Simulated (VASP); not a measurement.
## FeAs (Westerveldite) with LDA + U: from relaxation to properties

How well does LDA + U reproduce what experiment finds for FeAs (Westerveldite)? The cell is relaxed first, and properties follow on it. The steps: relaxing cell and atoms (LDA + U), second relaxation, single point with fields (LDA + U), band structure (LDA + U), density of states (LDA + U), zone-centre phonons (LDA + U), electric field gradients (LDA + U) and total energy, forces and stress (LDA + U), changed input. The start is a cell from a database of measured crystal structures.

Calculated with VASP 6.6.1; LDA, DFT+U (Fe d 5 eV), spin-polarised from a ferromagnetic start; plane waves and PAW (Fe, As).

**What experiment says.**

“The interplay between magnetism, structure, and strong electron-phonon coupling in binary FeAs under pressure” (2010, arxiv:1012.1391) quotes from earlier work for FeAs, orthorhombic MnP-type (literature value): lattice constant a (a, Pnma setting) 5.442 Å [Literature value cited in the introduction; measurement temperature not stated]; lattice constant b (b, Pnma setting) 3.3727 Å [Literature value cited in the introduction; measurement temperature not stated]; lattice constant c (c, Pnma setting) 6.0278 Å [Literature value cited in the introduction; measurement temperature not stated].

For FeAs, MnP-type (B31) orthorhombic (powder, earlier literature measurement), “Elucidation of the helical spin structure of FeAs” (2017, arxiv:1702.07660) quotes earlier work: moment of Fe (ordered moment per Fe in the helical state) 0.5 μB [Literature value from early powder refinement assuming a simple helix, a model later …].

Most raw output is cut from this account.

The database entry behind the starting cell differs from later determinations by our own check (old inner coordinates), so it need not match the best structure at ambient conditions.

### 1. The structure

Before any relaxation, the start is as follows. The structure is orthorhombic, space group Pnma (No. 62). The conventional cell has a = 5.439 Å, b = 3.373 Å, c = 6.028 Å, α = 90.00°, β = 90.00°, γ = 90.00°. Fe has 6 As at 2.34 to 2.57 Å nearest. Nearest to As lie 6 Fe at 2.34 to 2.57 Å. Farther neighbours are not listed.

### 2. Relaxing cell and atoms (LDA + U)

The start need not lie at this functional's minimum. ISIF = 3 frees volume, shape and positions, and EDIFFG sets the threshold on forces and stress at which the search stops. LDA, the lowest rung, knows the local density alone. A Hubbard U penalises fractional filling of the localised shell, which semilocal functionals favour.

The input, INCAR:

```
SYSTEM = FeAs
PREC = Accurate
ENCUT = 400
EDIFF = 1E-06
NELM = 100
ISMEAR = 0
SIGMA = 0.05
LREAL = .FALSE.
ALGO = Normal
GGA = CA
NBANDS = 45
ISPIN = 2
MAGMOM = 3 3 3 3 0 0 0 0
LDAU = .TRUE.
LDAUTYPE = 2
LDAUL = 2 -1
LDAUU = 5 0
LDAUJ = 0 0
LDAUPRINT = 1
LASPH = .TRUE.
LMAXMIX = 4
LORBIT = 11
LWAVE = .FALSE.
LCHARG = .FALSE.
KPAR = 4
IBRION = 2
NSW = 60
ISIF = 3
EDIFFG = -0.01
```

The input, POSCAR:

```
FeAs
1.0
    5.4390000000      0.0000000000      0.0000000000
    0.0000000000      3.3730000000      0.0000000000
    0.0000000000      0.0000000000      6.0280000000
Fe As
4 4
Direct
    0.9900000000      0.7500000000      0.1900000000
    0.0100000000      0.2500000000      0.8100000000
    0.5100000000      0.2500000000      0.6900000000
    0.4900000000      0.7500000000      0.3100000000
    0.8000000000      0.7500000000      0.5800000000
    0.2000000000      0.2500000000      0.4200000000
    0.7000000000      0.2500000000      0.0800000000
    0.3000000000      0.7500000000      0.9200000000
```

The input, KPOINTS:

```
Automatic mesh
0
Gamma
4 7 4
0 0 0
```

PAW data sets: Fe and As (LDA family, release 64).

Started as:

```sh
mpirun -np 4 vasp_std
```

Elapsed: 3.5 min, on 4 MPI ranks of Intel Xeon 6975P-C (Granite Rapids), shared host; peak memory 1.1 GiB.

The magnetic state follows from one typed start and may not be the lowest. Experiment finds antiferromagnetic order in this phase (below 69.6 K, arxiv:1012.5311), so this ferromagnetic run describes another state. The k-mesh is coarse for a metal. A U on the itinerant d states of such a compound is hard to justify; it moves the bands at the Fermi level and favours large moments. After so large a change of volume the plane waves of the start cell no longer fit, so the final stress carries a basis-set error. The run keeps the 8 symmetry operations of its start, so it cannot find a distortion of lower symmetry.

Relaxation path:

```
step  energy less that of the first step (eV)  largest force (eV/Å)  pressure (GPa)  volume (Å³)
   1                                   0.0000                0.8172            9.87       110.59
   2                                  -0.4635                0.0763           -1.63       124.76
   3                                  -0.4737                0.0895           -0.47       123.00
   4                                  -0.4739                0.0920           -0.29       122.73
   5                                  -0.4870                0.0521           -0.09       122.53
   6                                  -0.4921                0.0788            0.29       122.28
   7                                  -0.4921                0.0728            0.27       122.31
   8                                  -0.4944                0.0454           -0.14       122.80
   9                                  -0.4946                0.0470           -0.22       122.97
  10                                  -0.4946                0.0481           -0.27       123.05
  11                                  -0.4958                0.0337            0.03       122.73
  12                                  -0.4959                0.0314            0.05       122.66
  13                                  -0.4958                0.0281            0.16       122.53
  14                                  -0.4959                0.0308            0.09       122.63
  15                                  -0.4961                0.0096           -0.01       122.76
```

```
conventional cell, symmetrised  before  after   change
                         a (Å)   5.439  5.704   +4.9 %
                         b (Å)   3.373  3.545   +5.1 %
                         c (Å)   6.028  6.071   +0.7 %
              volume (Å³/atom)   13.82  15.35  +11.0 %
```

The atoms that moved most (Å, as changes of fractional coordinates times the final cell):

```
atom      dx     dy      dz  length
 As8   0.039  0.000  -0.015   0.042
 As6  -0.039  0.000  -0.015   0.042
 As5   0.039  0.000   0.015   0.042
 As7  -0.039  0.000   0.015   0.042
 Fe2   0.006  0.000  -0.025   0.025
 Fe3   0.006  0.000   0.025   0.025
 Fe1  -0.006  0.000   0.025   0.025
 Fe4  -0.006  0.000  -0.025   0.025
```

The relaxed structure:

```cif
data_structure
_symmetry_space_group_name_H-M 'P 1'
_symmetry_Int_Tables_number 1
_cell_length_a 5.7040
_cell_length_b 3.5452
_cell_length_c 6.0709
_cell_angle_alpha 90.000
_cell_angle_beta 90.000
_cell_angle_gamma 90.000
_cell_volume 122.76
loop_
_atom_site_label
_atom_site_type_symbol
_atom_site_fract_x
_atom_site_fract_y
_atom_site_fract_z
_atom_site_occupancy
Fe1 Fe 0.98893 0.75000 0.19406 1
Fe2 Fe 0.01107 0.25000 0.80594 1
Fe3 Fe 0.51107 0.25000 0.69406 1
Fe4 Fe 0.48893 0.75000 0.30594 1
As5 As 0.80677 0.75000 0.58255 1
As6 As 0.19323 0.25000 0.41745 1
As7 As 0.69323 0.25000 0.08255 1
As8 As 0.30677 0.75000 0.91745 1
```

Numbers from this step:

| Item | Value |
| --- | --- |
| electrons | 52 |
| bands | 45 |
| irreducible k points | 36 |
| symmetry operations | 8 |
| free energy (TOTEN) | -44.25 eV |
| energy at zero smearing | -44.24 eV |
| Fermi energy | 6.524 eV |
| pressure | -0.008734 GPa |
| moment of the cell, from the last line of the log | 11.80 μB |
| metallic | yes |
| SCF cycles over all ionic steps | 133 |

Spin moment in the PAW sphere by atom:

```
atom  spin moment in the PAW sphere (μB)
 Fe1                                3.13
 Fe2                                3.13
 Fe3                                3.13
 Fe4                                3.13
 As5                               -0.11
 As6                               -0.11
 As7                               -0.11
 As8                               -0.11
```

It ends with a largest force of 0.010 eV/Å and a pressure of -0.01 GPa. The volume lies +11.0 % from that of the database's start.

### 3. Second relaxation

A relaxation keeps the plane waves of the cell it began with, so it is repeated from the new cell, on a basis made for it. The mesh changes with the cell too.

INCAR is that of step 2.

The input, POSCAR:

```
FeAs
1.0
    5.7039906252      0.0000000000      0.0000000000
    0.0000000000      3.5451812960      0.0000000000
    0.0000000000      0.0000000000      6.0709272547
Fe As
4 4
Direct
    0.9889275962      0.7500000000      0.1940583399
    0.0110724038      0.2500000000      0.8059416601
    0.5110724038      0.2500000000      0.6940583399
    0.4889275962      0.7500000000      0.3059416601
    0.8067650121      0.7500000000      0.5825529353
    0.1932349879      0.2500000000      0.4174470647
    0.6932349879      0.2500000000      0.0825529353
    0.3067650121      0.7500000000      0.9174470647
```

The input, KPOINTS:

```
Automatic mesh
0
Gamma
4 6 4
0 0 0
```

Started as:

```sh
mpirun -np 4 vasp_std
```

Wall time 95 s (4 MPI ranks); peak memory 1.2 GiB.

Relaxation path:

```
step  energy less that of the first step (eV)  largest force (eV/Å)  pressure (GPa)  volume (Å³)
   1                                   0.0000                0.0207            0.11       122.76
   2                                  -0.0004                0.0170           -0.03       122.95
   3                                  -0.0005                0.0160           -0.16       123.09
   4                                  -0.0007                0.0149            0.03       122.93
   5                                  -0.0007                0.0151            0.03       122.94
   6                                  -0.0007                0.0150            0.02       122.95
   7                                  -0.0007                0.0090           -0.03       122.96
```

```
conventional cell, symmetrised  before  after  change
                         a (Å)   5.704  5.714  +0.2 %
                         b (Å)   3.545  3.554  +0.2 %
                         c (Å)   6.071  6.055  -0.3 %
              volume (Å³/atom)   15.35  15.37  +0.2 %
```

The relaxed structure:

```xyz
8
Lattice="5.7144 0.0000 0.0000 0.0000 3.5539 0.0000 0.0000 0.0000 6.0547" Properties=species:S:1:pos:R:3 pbc="T T T"
Fe    5.6518    2.6654    1.1762
Fe    0.0626    0.8885    4.8786
Fe    2.9198    0.8885    4.2035
Fe    2.7946    2.6654    1.8512
As    4.6067    2.6654    3.5289
As    1.1077    0.8885    2.5258
As    3.9649    0.8885    0.5015
As    1.7495    2.6654    5.5532
```

This step gave:

```yaml
free_energy_toten: -44.26 eV
energy_at_zero_smearing: -44.26 eV
fermi_energy: 6.479 eV
pressure: -0.03056 GPa
moment_of_the_cell_from_the_last_line_of_the_log: 11.79 μB
scf_cycles_over_all_ionic_steps: 53
```

It ends with a largest force of 0.009 eV/Å and a pressure of -0.03 GPa.

### 4. Single point with fields (LDA + U)

A single point on the relaxed cell gives a clean self-consistent state, with density, ELF and potential written out.

Changes to INCAR since step 3:

```diff
@@ -23,7 +23,5 @@
 LWAVE = .FALSE.
-LCHARG = .FALSE.
-KPAR = 4
-IBRION = 2
-NSW = 60
-ISIF = 3
-EDIFFG = -0.01
+LCHARG = .TRUE.
+ISIF = 2
+LELF = .TRUE.
+LVHAR = .TRUE.
```

The input, POSCAR:

```
FeAs
1.0
    5.7143988984      0.0000000000      0.0000000000
    0.0000000000      3.5539098179      0.0000000000
    0.0000000000      0.0000000000      6.0547204934
Fe As
4 4
Direct
    0.9890380728      0.7500000000      0.1942537985
    0.0109619272      0.2500000000      0.8057462015
    0.5109619272      0.2500000000      0.6942537985
    0.4890380728      0.7500000000      0.3057462015
    0.8061641613      0.7500000000      0.5828308464
    0.1938358387      0.2500000000      0.4171691536
    0.6938358387      0.2500000000      0.0828308464
    0.3061641613      0.7500000000      0.9171691536
```

KPOINTS is that of step 3.

Started as:

```sh
mpirun -np 4 vasp_std
```

It took 44 s on 4 MPI ranks; peak memory 0.72 GiB.

With spin, VASP writes an ELF for each channel.

This step gave:

| Quantity | Value |
| --- | --- |
| electronic steps | 22 |
| bands | 48 |
| pressure | -0.01166 GPa |

Valence electrons inside each PAW sphere by angular momentum. Sphere charges, by row:

```
atom  s (e)  p (e)  d (e)  tot (e)
 Fe1  0.385  0.452  6.278    7.115
 Fe2  0.385  0.452  6.278    7.115
 Fe3  0.385  0.452  6.278    7.115
 Fe4  0.385  0.452  6.278    7.115
 As5  1.256  1.516  0.056    2.828
 As6  1.256  1.516  0.056    2.828
 As7  1.256  1.516  0.056    2.828
 As8  1.256  1.516  0.056    2.828
```

Spin density in the ac plane at fractional y = 0.250, with atoms of Fe and As within 0.2 Å of it.

Ten even steps from '0' (0.0 e/Å³) to '9' (3.9 e/Å³), each cell a mean:
```
0000000000000000
4200000000000002
9610000010000016
8410001453000016
2100002796100002
0000001474100000
0000000121000000
0000000000000000
0000000000000000
0000000000000000
0000000000000000
0000000000000000
0000000000000000
0000000000000000
0000000000000000
0000000000000000
```
Columns run along a (5.7 Å), rows up along c (6.1 Å). Atoms in or near the plane, at fractional coordinates: Fe at (0.01, 0.81), Fe at (0.51, 0.69), As at (0.19, 0.42), As at (0.69, 0.08).

Valence density in the ac plane at fractional y = 0.250, with atoms of Fe and As within 0.2 Å of it. It is the smooth field of the valence electrons, not physical close to the nuclei.

Ten steps, logarithmic in the rise over the least value, from '_' (-0.2 e/Å³) to '@' (7.2 e/Å³), each cell a mean:
```
====------------====++++++======
%%**==----------============++##
@@%%**==----====++++==----==**@@
@@%%++==--==++##%%##++----==**%%
##**==----==**@@@@%%**==----==**
============++%%@@%%++--------==
==============++**++==----------
====++++++++====----------------
==++==::==++==------------------
==++==::==++==----------::::----
==++++==++====------------------
--==========------========------
----------------====++++====----
----------------==++==--==++==--
------::::::----==++--__==++==--
----------------==++====++++==--
```
Columns run along a (5.7 Å), rows up along c (6.1 Å). Atoms in or near the plane, at fractional coordinates: Fe at (0.01, 0.81), Fe at (0.51, 0.69), As at (0.19, 0.42), As at (0.69, 0.08).

ELF of up spins in the ac plane at fractional y = 0.250, with atoms of Fe and As within 0.2 Å of it. It is the smooth field of the valence electrons, not physical close to the nuclei.

Values, 16 rows by 16 columns, each cell a mean:
```
0.20 0.20 0.17 0.17 0.16 0.14 0.15 0.23 0.44 0.68 0.79 0.80 0.77 0.58 0.29 0.20
0.05 0.12 0.19 0.18 0.20 0.20 0.18 0.18 0.23 0.34 0.51 0.60 0.51 0.29 0.20 0.10
0.00 0.02 0.16 0.18 0.20 0.19 0.19 0.19 0.19 0.21 0.23 0.28 0.25 0.19 0.15 0.01
0.00 0.04 0.17 0.17 0.19 0.17 0.18 0.07 0.03 0.08 0.19 0.18 0.19 0.18 0.16 0.03
0.11 0.16 0.20 0.20 0.21 0.18 0.14 0.02 0.00 0.02 0.16 0.18 0.19 0.18 0.19 0.15
0.21 0.25 0.34 0.43 0.37 0.22 0.17 0.04 0.01 0.05 0.19 0.18 0.21 0.20 0.18 0.19
0.33 0.54 0.69 0.73 0.68 0.42 0.24 0.17 0.14 0.18 0.19 0.18 0.19 0.17 0.17 0.21
0.54 0.75 0.79 0.78 0.80 0.71 0.41 0.22 0.18 0.17 0.16 0.15 0.13 0.11 0.13 0.24
0.65 0.78 0.70 0.63 0.74 0.79 0.60 0.31 0.18 0.14 0.12 0.09 0.07 0.06 0.10 0.29
0.69 0.80 0.72 0.62 0.72 0.78 0.59 0.30 0.16 0.13 0.11 0.08 0.06 0.05 0.10 0.31
0.62 0.81 0.82 0.78 0.77 0.71 0.46 0.22 0.17 0.21 0.27 0.26 0.18 0.12 0.12 0.26
0.40 0.65 0.76 0.75 0.68 0.50 0.26 0.19 0.29 0.49 0.63 0.64 0.53 0.35 0.19 0.19
0.21 0.33 0.44 0.45 0.34 0.20 0.14 0.24 0.51 0.76 0.82 0.80 0.76 0.63 0.37 0.19
0.15 0.15 0.15 0.13 0.09 0.07 0.11 0.32 0.66 0.82 0.78 0.71 0.75 0.75 0.55 0.26
0.17 0.13 0.10 0.07 0.05 0.05 0.10 0.32 0.66 0.79 0.68 0.58 0.71 0.78 0.63 0.33
0.17 0.15 0.14 0.12 0.09 0.08 0.11 0.28 0.60 0.78 0.76 0.72 0.79 0.77 0.54 0.26
```
Columns run along a (5.7 Å), rows up along c (6.1 Å). Atoms in or near the plane, at fractional coordinates: Fe at (0.01, 0.81), Fe at (0.51, 0.69), As at (0.19, 0.42), As at (0.69, 0.08).

In this run the pressure is -0.01 GPa, small enough to go on.

[end of part 1 of 2]

[Lines on the potential files, build, host, timing and source positions are cut from VASP's logs without a mark.]

[Logs are printed without paths, hosts, clocks, repeated set-up lines and the standing remarks that a program may print on its own settings, such as how far it seeks lower states.]

[Hosts, paths, dates, database ids (printed as entryN), source tags and the programs' standing remarks are cut or masked in the printed files.]

[A measured line is paired with the nearest computed mode of its activity, which favours agreement.]

[In band tables of VASP the shares of atoms and orbitals are scaled to a sum of 1 inside the atoms' spheres.]
